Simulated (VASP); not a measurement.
# Si (I4_1/amd) in VASP: a series of runs

One crystal, Si, is run at these levels: r2SCAN, RPBE+D3(BJ), revPBE+D3(BJ); tasks: single point.

All numbers are computed with VASP 6.6.1; they aren't measurements. Logs are shortened: lines on timing, memory, paths and dates and some standing lists are left out, and cuts for length are marked.

### Step 1. The structure

The structure is tetragonal, space group I4_1/amd (No. 141). The conventional cell has a = 4.774 Å, b = 4.774 Å, c = 2.676 Å, α = 90.00°, β = 90.00°, γ = 90.00°. Si (site symmetry -4m2) is surrounded by 6 Si at 2.48 to 2.68 Å.

This isn't the form of Si at room conditions, which is diamond.

### Step 2. Single point, r2SCAN

POSCAR

```
Si
1.0
   -2.3870772145      2.3870772145      1.3380687285
    2.3870772145     -2.3870772145      1.3380687285
    2.3870772145      2.3870772145     -1.3380687285
Si
2
Direct
    0.5000000000      0.5000000000      0.0000000000
    0.2500000000      0.7500000000      0.5000000000
```

INCAR.step1

```
SYSTEM = Si
PREC = Accurate
ENCUT = 520
ISMEAR = -1
SIGMA = 0.05
LREAL = .FALSE.
LASPH = .TRUE.
NELM = 60
NBANDS = 11
GGA = PE
ALGO = Normal
EDIFF = 1E-4
LWAVE = .TRUE.
LCHARG = .FALSE.
```

INCAR.step2

```
SYSTEM = Si
PREC = Accurate
ENCUT = 520
EDIFF = 1E-7
ISMEAR = -1
SIGMA = 0.05
LREAL = .FALSE.
LASPH = .TRUE.
NELM = 60
ALGO = Normal
ISIF = 2
LWAVE = .FALSE.
LCHARG = .FALSE.
METAGGA = R2SCAN
LMIXTAU = .TRUE.
NBANDS = 11
ISTART = 1
```

KPOINTS

```
regular mesh
0
G
  11 11 11
  0 0 0
```

Potentials or basis: VASP PAW PBE potentials, release 64 (Si).

The run is started by

```
> cat potpaw_PBE.64/Si/POTCAR > POTCAR
> cp INCAR.step1 INCAR
> mpirun -np 1 vasp_std > vasp.out
> cp INCAR.step2 INCAR
> mpirun -np 1 vasp_std > vasp.out
```

OUTCAR:

```text
SYSTEM = Si
   PREC = Accurate
   ENCUT = 520
   EDIFF = 1E-7
   ISMEAR = -1
   LREAL = .FALSE.
   LASPH = .TRUE.
   NELM = 60
   ISIF = 2
   METAGGA = R2SCAN
   ISTART = 1

 ion  position               nearest neighbor table
   1  0.500  0.500  0.000-   2 2.48   2 2.48   2 2.48   2 2.48   2 3.12   2 3.12   2 3.12   2 3.12

   2  0.250  0.750  0.500-   1 2.48   1 2.48   1 2.48   1 2.48   1 3.12   1 3.12   1 3.12   1 3.12

  LATTYP: Found a body centered tetragonal cell.
 ALAT       =     4.7741544290
 C/A-ratio  =     0.5605468983

  Lattice vectors:

 A1 = (  -2.3870772145,   2.3870772145,   1.3380687285)
 A2 = (   2.3870772145,  -2.3870772145,   1.3380687285)
 A3 = (   2.3870772145,   2.3870772145,  -1.3380687285)

Analysis of symmetry for initial positions (statically):
=====================================================================
 Subroutine PRICEL returns:
 Original cell was already a primitive cell.

 Routine SETGRP: Setting up the symmetry group for a
 body centered tetragonal supercell.

 Subroutine GETGRP returns: Found 16 space group operations
 (whereof  8 operations were pure point group operations)
 out of a pool of 16 trial point group operations.

The static configuration has the point symmetry D_2d.
 The point group associated with its full space group is D_4h.

Analysis of symmetry for dynamics (positions and initial velocities):
=====================================================================
 Subroutine PRICEL returns:
 Original cell was already a primitive cell.

 Routine SETGRP: Setting up the symmetry group for a
 body centered tetragonal supercell.

 Subroutine GETGRP returns: Found 16 space group operations
 (whereof  8 operations were pure point group operations)
 out of a pool of 16 trial point group operations.

The dynamic configuration has the point symmetry D_2d.
 The point group associated with its full space group is D_4h.

 Subroutine INISYM returns: Found 16 space group operations
 (whereof  8 operations are pure point group operations),
 and found     1 'primitive' translations

----------------------------------------------------------------------------------------

                                     Primitive cell

  volume of cell :      30.4980

  direct lattice vectors                    reciprocal lattice vectors
    -2.387077215  2.387077215  1.338068728     0.000000000  0.209461176  0.373672883
     2.387077215 -2.387077215  1.338068728     0.209461176  0.000000000  0.373672883
     2.387077215  2.387077215 -1.338068728     0.209461176  0.209461176  0.000000000
[... 88 lines left out ...]
   IBRION =     -1    ionic relax: 0-MD 1-quasi-New 2-CG
   NFREE  =      0    steps in history (QN), initial steepest desc. (CG)
   ISIF   =      2    stress and relaxation
   ISYM   =      2    0-nonsym 1-usesym 2-fastsym
   POTIM  = 0.5000    time-step for ionic-motion
   TEBEG  =    0.0;   TEEND  =   0.0 temperature during run
   PSTRESS=    0.0 pullay stress
   NELECT =       8.0000    total number of electrons
   NUPDOWN=      -1.0000    fix difference up-down
   EMIN   =  10.00;   EMAX   =-10.00  energy-range for DOS
   EFERMI =   0.00;   METHOD = LEGACY
   ISMEAR =    -1;   SIGMA  =   0.05  broadening in eV -4-tet -1-fermi 0-gaus
   EFERMI_NEDOS =   21; number of points for ismear=-14 and -15
   IALGO  =     38    algorithm
   IMIX   =      4    mixing-type and parameters
     AMIX     =   0.40;   BMIX     =  1.00
     AMIX_MAG =   1.60;   BMIX_MAG =  1.00
  volume/ion in A,a.u.               =      15.25       102.91
  Fermi-wavevector in a.u.,A,eV,Ry     =   1.047967  1.980371 14.942399  1.098235
  Thomas-Fermi vector in A             =   2.182869
   LORBIT       =      0    0 simple, 1 ext, 2 COOP (PROOUT), +10 PAW based schemes
   METAGGA = R2SCAN    functional components
   LHFCALC =     F    Hartree Fock is set to
   AEXX    =    0.0000 exact exchange contribution
   IVDW    =     0    specifies the selected vdW correction
   LEPSILON=     F    determine dielectric tensor
   LRPA    =     F    only Hartree local field effects (RPA)
 non-spin polarized calculation
  energy-cutoff  :      520.00
  volume of cell :       30.50
 maximum number of plane-waves:       834
   NGX = 13   NGY = 13   NGZ = 13

 number of electron       8.0000000 magnetization

 Free energy of the ion-electron system (eV)
  ---------------------------------------------------
  ext. energy  EPLUGINS =         0.00000000
  ---------------------------------------------------
  free energy    TOTEN  =       -16.67233297 eV

  energy without entropy =      -16.66561010  energy(sigma->0) =      -16.66897154

 E-fermi :   9.1736     XC(G=0): -11.4900

 val. band max:        9.1158351342   @ k =  -0.1818  -0.1818   0.0909
 cond. band min:       9.1764878269   @ k =  -0.0909  -0.1818   0.0909
 fundamental gap:      0.0606526927
 Fermi energy:         9.1736176505

 k-point     1 :       0.0000    0.0000    0.0000
  band No.  band energies     occupation
      1      -5.3324      2.00000
      2       6.5248      2.00000
      3       6.5248      2.00000
      4       7.3931      2.00000
      5      11.1057      0.00000
      6      16.9892      0.00000
      7      18.6722      0.00000
      8      18.6722      0.00000
      9      18.7143      0.00000
     10      19.9207      0.00000
     11      20.4930      0.00000
[... 309 lines left out ...]
 k-point    24 :      -0.1818    0.1818    0.0000
  band No.  band energies     occupation
      1      -4.8923      2.00000
      2       3.2711      2.00000
      3       6.9242      2.00000
      4       9.2160      0.59956
      5      13.6173      0.00000
      6      14.3202      0.00000
      7      16.7689      0.00000
      8      18.3087      0.00000
      9      18.9622      0.00000
     10      19.7610      0.00000
     11      21.3798      0.00000

 [... further k-points ...]
[... 5 lines left out ...]
  --------------------------------------------------------------------------------------
  -------------------------------------------------------------------------------------
  Total        0.0452182      0.0452182     -0.0801718      0.0000000      0.0000000      0.0000000
  in kB        2.3754845      2.3754845     -4.2117356      0.0000000      0.0000000      0.0000000
  external PRESSURE =       0.1797445 kB  Pullay stress =       0.0000000 kB

 VOLUME and BASIS-vectors are now :
 -----------------------------------------------------------------------------
  energy-cutoff  :      520.00
  volume of cell :       30.50
      direct lattice vectors                 reciprocal lattice vectors
    -2.387077215  2.387077215  1.338068728     0.000000000  0.209461176  0.373672883
     2.387077215 -2.387077215  1.338068728     0.209461176  0.000000000  0.373672883
     2.387077215  2.387077215 -1.338068728     0.209461176  0.209461176  0.000000000

 POSITION                                       TOTAL-FORCE (eV/Angst)
 -----------------------------------------------------------------------------------
      0.00000      0.00000      1.33807        -0.000000      0.000000     -0.000000
      2.38708     -0.00000      0.66903         0.000000     -0.000000      0.000000
 -----------------------------------------------------------------------------------
    total drift:                                0.000000      0.000000      0.000000

  FREE ENERGIE OF THE ION-ELECTRON SYSTEM (eV)
  ---------------------------------------------------
  free  energy   TOTEN  =       -16.6723329715 eV

  energy  without entropy=      -16.6656101049  energy(sigma->0) =      -16.66897154
```

OUTCAR.step1:

```text
SYSTEM = Si
   PREC = Accurate
   ENCUT = 520
   ISMEAR = -1
   LREAL = .FALSE.
   LASPH = .TRUE.
[... 561 lines left out ...]
      0.00000      0.00000      1.33807         0.000000     -0.000000     -0.000000
      2.38708     -0.00000      0.66903        -0.000000      0.000000      0.000000
 -----------------------------------------------------------------------------------
    total drift:                                0.000000      0.000000      0.000000

  FREE ENERGIE OF THE ION-ELECTRON SYSTEM (eV)
  ---------------------------------------------------
  free  energy   TOTEN  =       -10.2569305011 eV

  energy  without entropy=      -10.2500171812  energy(sigma->0) =      -10.25347384
```

OSZICAR.step1:

```text
N       E                     dE             d eps       ncg     rms          rms(c)
DAV:   1     0.522316188906E+01    0.52232E+01   -0.33942E+03  2772   0.608E+02
DAV:   2    -0.987586720457E+01   -0.15099E+02   -0.14523E+02  3470   0.829E+01
DAV:   3    -0.102710817276E+02   -0.39521E+00   -0.39156E+00  3612   0.112E+01
DAV:   4    -0.102727422364E+02   -0.16605E-02   -0.16601E-02  3352   0.900E-01
DAV:   5    -0.102727494265E+02   -0.71901E-05   -0.71890E-05  3494   0.549E-02    0.409E+00
DAV:   6    -0.102631018838E+02    0.96475E-02   -0.42941E-03  3199   0.330E-01    0.237E+00
DAV:   7    -0.102569248016E+02    0.61771E-02   -0.99262E-03  3145   0.531E-01    0.218E-01
DAV:   8    -0.102569305011E+02   -0.56995E-05   -0.66330E-04  3273   0.148E-01
   1 F= -.10256931E+02 E0= -.10253474E+02  d E =-.691332E-02
```

Run time: 94 s. Hardware: 1 thread of Intel Xeon Platinum 8488C (Sapphire Rapids), shared host; peak memory 0.17 GiB.

What came out:

| Item | Value |
| --- | --- |
| Free energy | -16.6723 eV |
| Pressure | 0.0 GPa |
| Band gap on the k mesh | none (metal or under the smearing width) |

Levels at points of the mesh, in eV from the Fermi level:
| k point | band 2 | band 3 | band 4 | band 5 | band 6 | band 7 |
| --- | --- | --- | --- | --- | --- | --- |
| (0.00, 0.00, 0.00) | -2.65 | -2.65 | -1.78 | 1.93 | 7.82 | 9.50 |

Caveat: the PAW data sets were made with another functional, which shifts forces and pressure a little.

### Step 3. Single point, r2SCAN

This run uses another cell than the first one, of 15.55 Å³/atom, 1.020 times its volume.

POSCAR

```
Si
1.0
   -2.4025781503      2.4025781503      1.3467577299
    2.4025781503     -2.4025781503      1.3467577299
    2.4025781503      2.4025781503     -1.3467577299
Si
2
Direct
    0.5000000000      0.5000000000      0.0000000000
    0.2500000000      0.7500000000      0.5000000000
```

INCAR.step1

```
  PREC = Accurate
  ENCUT = 520
  ISMEAR = -1
  SIGMA = 0.05
  LREAL = False
  LASPH = True
  NELM = 60
  NBANDS = 11
  GGA = PE
  ALGO = Normal
  EDIFF = 1E-4
  LWAVE = True
  LCHARG = False
```

INCAR.step2

```
  PREC = Accurate
  ENCUT = 520
  EDIFF = 1E-7
  ISMEAR = -1
  SIGMA = 0.05
  LREAL = False
  LASPH = True
  NELM = 60
  ALGO = Normal
  ISIF = 2
  LWAVE = False
  LCHARG = False
  METAGGA = R2SCAN
  LMIXTAU = True
  NBANDS = 11
  ISTART = 1
```

KPOINTS

```
Automatic mesh
0
Gamma
  11 11 11
```

Potentials or basis: VASP PAW PBE potentials, release 64 (Si).

The run is started by

```
> cat potpaw_PBE.64/Si/POTCAR > POTCAR
> cp INCAR.step1 INCAR
> mpirun -np 1 vasp_std > vasp.out
> cp INCAR.step2 INCAR
> mpirun -np 1 vasp_std > vasp.out
```

It took 96 s on 1 thread of Intel Xeon Platinum 8488C (Sapphire Rapids), shared host; peak memory 0.17 GiB.

The run converged. Its results:

```
Free energy            : -16.6685 eV
Pressure               : -2.1 GPa
Band gap on the k mesh : none (metal or under the smearing width)
```

Stress tensor (GPa, compression positive):
```
-2.01  0.00  0.00
 0.00 -2.01  0.00
 0.00  0.00 -2.16
```

Levels at points of the mesh, in eV from the Fermi level:
| k point | band 1 | band 2 | band 3 | band 4 | band 5 | band 6 | band 7 | band 8 |
| --- | --- | --- | --- | --- | --- | --- | --- | --- |
| (0.00, 0.00, 0.00) | -14.33 | -2.60 | -2.60 | -1.86 | 2.02 | 7.74 | 9.33 | 9.33 |

Caveat: the PAW data sets were made with another functional, which shifts forces and pressure a little.

(Continued in part 2 of 3.)
